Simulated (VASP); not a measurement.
Wanted: the native input for a VASP 6.6.1 run.

| Item | Value |
| --- | --- |
| Task | single point |
| Functional | PBE |
| Potentials or basis | VASP PAW PBE potentials, release 64 (Cs_sv, Sb, Ag, Cl) |
| Cutoff | 520 eV |
| k mesh | 5 × 5 × 5 |
| Occupations | gaussian, width 0.1 eV |
| Spin | no spin polarisation |
| Further INCAR settings | ALGO = Normal; EDIFF = 1e-06 |

The structure of Cs2AgSbCl6 lies in POSCAR:

```
Cs2AgSbCl6
1.0
    0.0000000000      5.3320000000      5.3320000000
    5.3320000000      0.0000000000      5.3320000000
    5.3320000000      5.3320000000      0.0000000000
Cs Sb Ag Cl
2 1 1 6
Direct
    0.7500000000      0.7500000000      0.7500000000
    0.2500000000      0.2500000000      0.2500000000
    0.0000000000      0.0000000000      0.0000000000
    0.5000000000      0.5000000000      0.5000000000
    0.7537300000      0.7537300000      0.2462700000
    0.2462700000      0.2462700000      0.7537300000
    0.7537300000      0.2462700000      0.7537300000
    0.2462700000      0.7537300000      0.7537300000
    0.2462700000      0.7537300000      0.2462700000
    0.7537300000      0.2462700000      0.2462700000
```

The input as run:

INCAR

```
PREC = Accurate
ENCUT = 520
EDIFF = 1E-6
ISMEAR = 0
SIGMA = 0.1
LREAL = F
LASPH = T
NELM = 60
ALGO = Normal
ISIF = 2
LWAVE = F
LCHARG = F
GGA = PE
```

KPOINTS

```
regular mesh
0
Gamma
  5 5 5
```

Potentials or basis: VASP PAW PBE potentials, release 64 (Cs_sv, Sb, Ag, Cl).

The run is started by

```bash
$ cat potpaw_PBE.64/Cs_sv/POTCAR potpaw_PBE.64/Sb/POTCAR potpaw_PBE.64/Ag/POTCAR potpaw_PBE.64/Cl/POTCAR > POTCAR
$ mpirun -np 1 vasp_std > vasp.out
```

It gave:

```yaml
Pressure: 1.6 GPa
Largest_force: 0.224 eV/Å
Band_gap_on_the_k_mesh: 1.54 eV, indirect (least direct gap 2.39 eV)
```

Caveat: spin-orbit coupling is left out, which moves the levels of the heavy elements; an odd mesh through Γ misses points on the zone boundary, where band edges often lie.

It took 5.7 min on 1 thread of AMD EPYC 7R43 64-Core Processor (Zen 3), with other jobs on the host, peak memory 0.45 GiB.
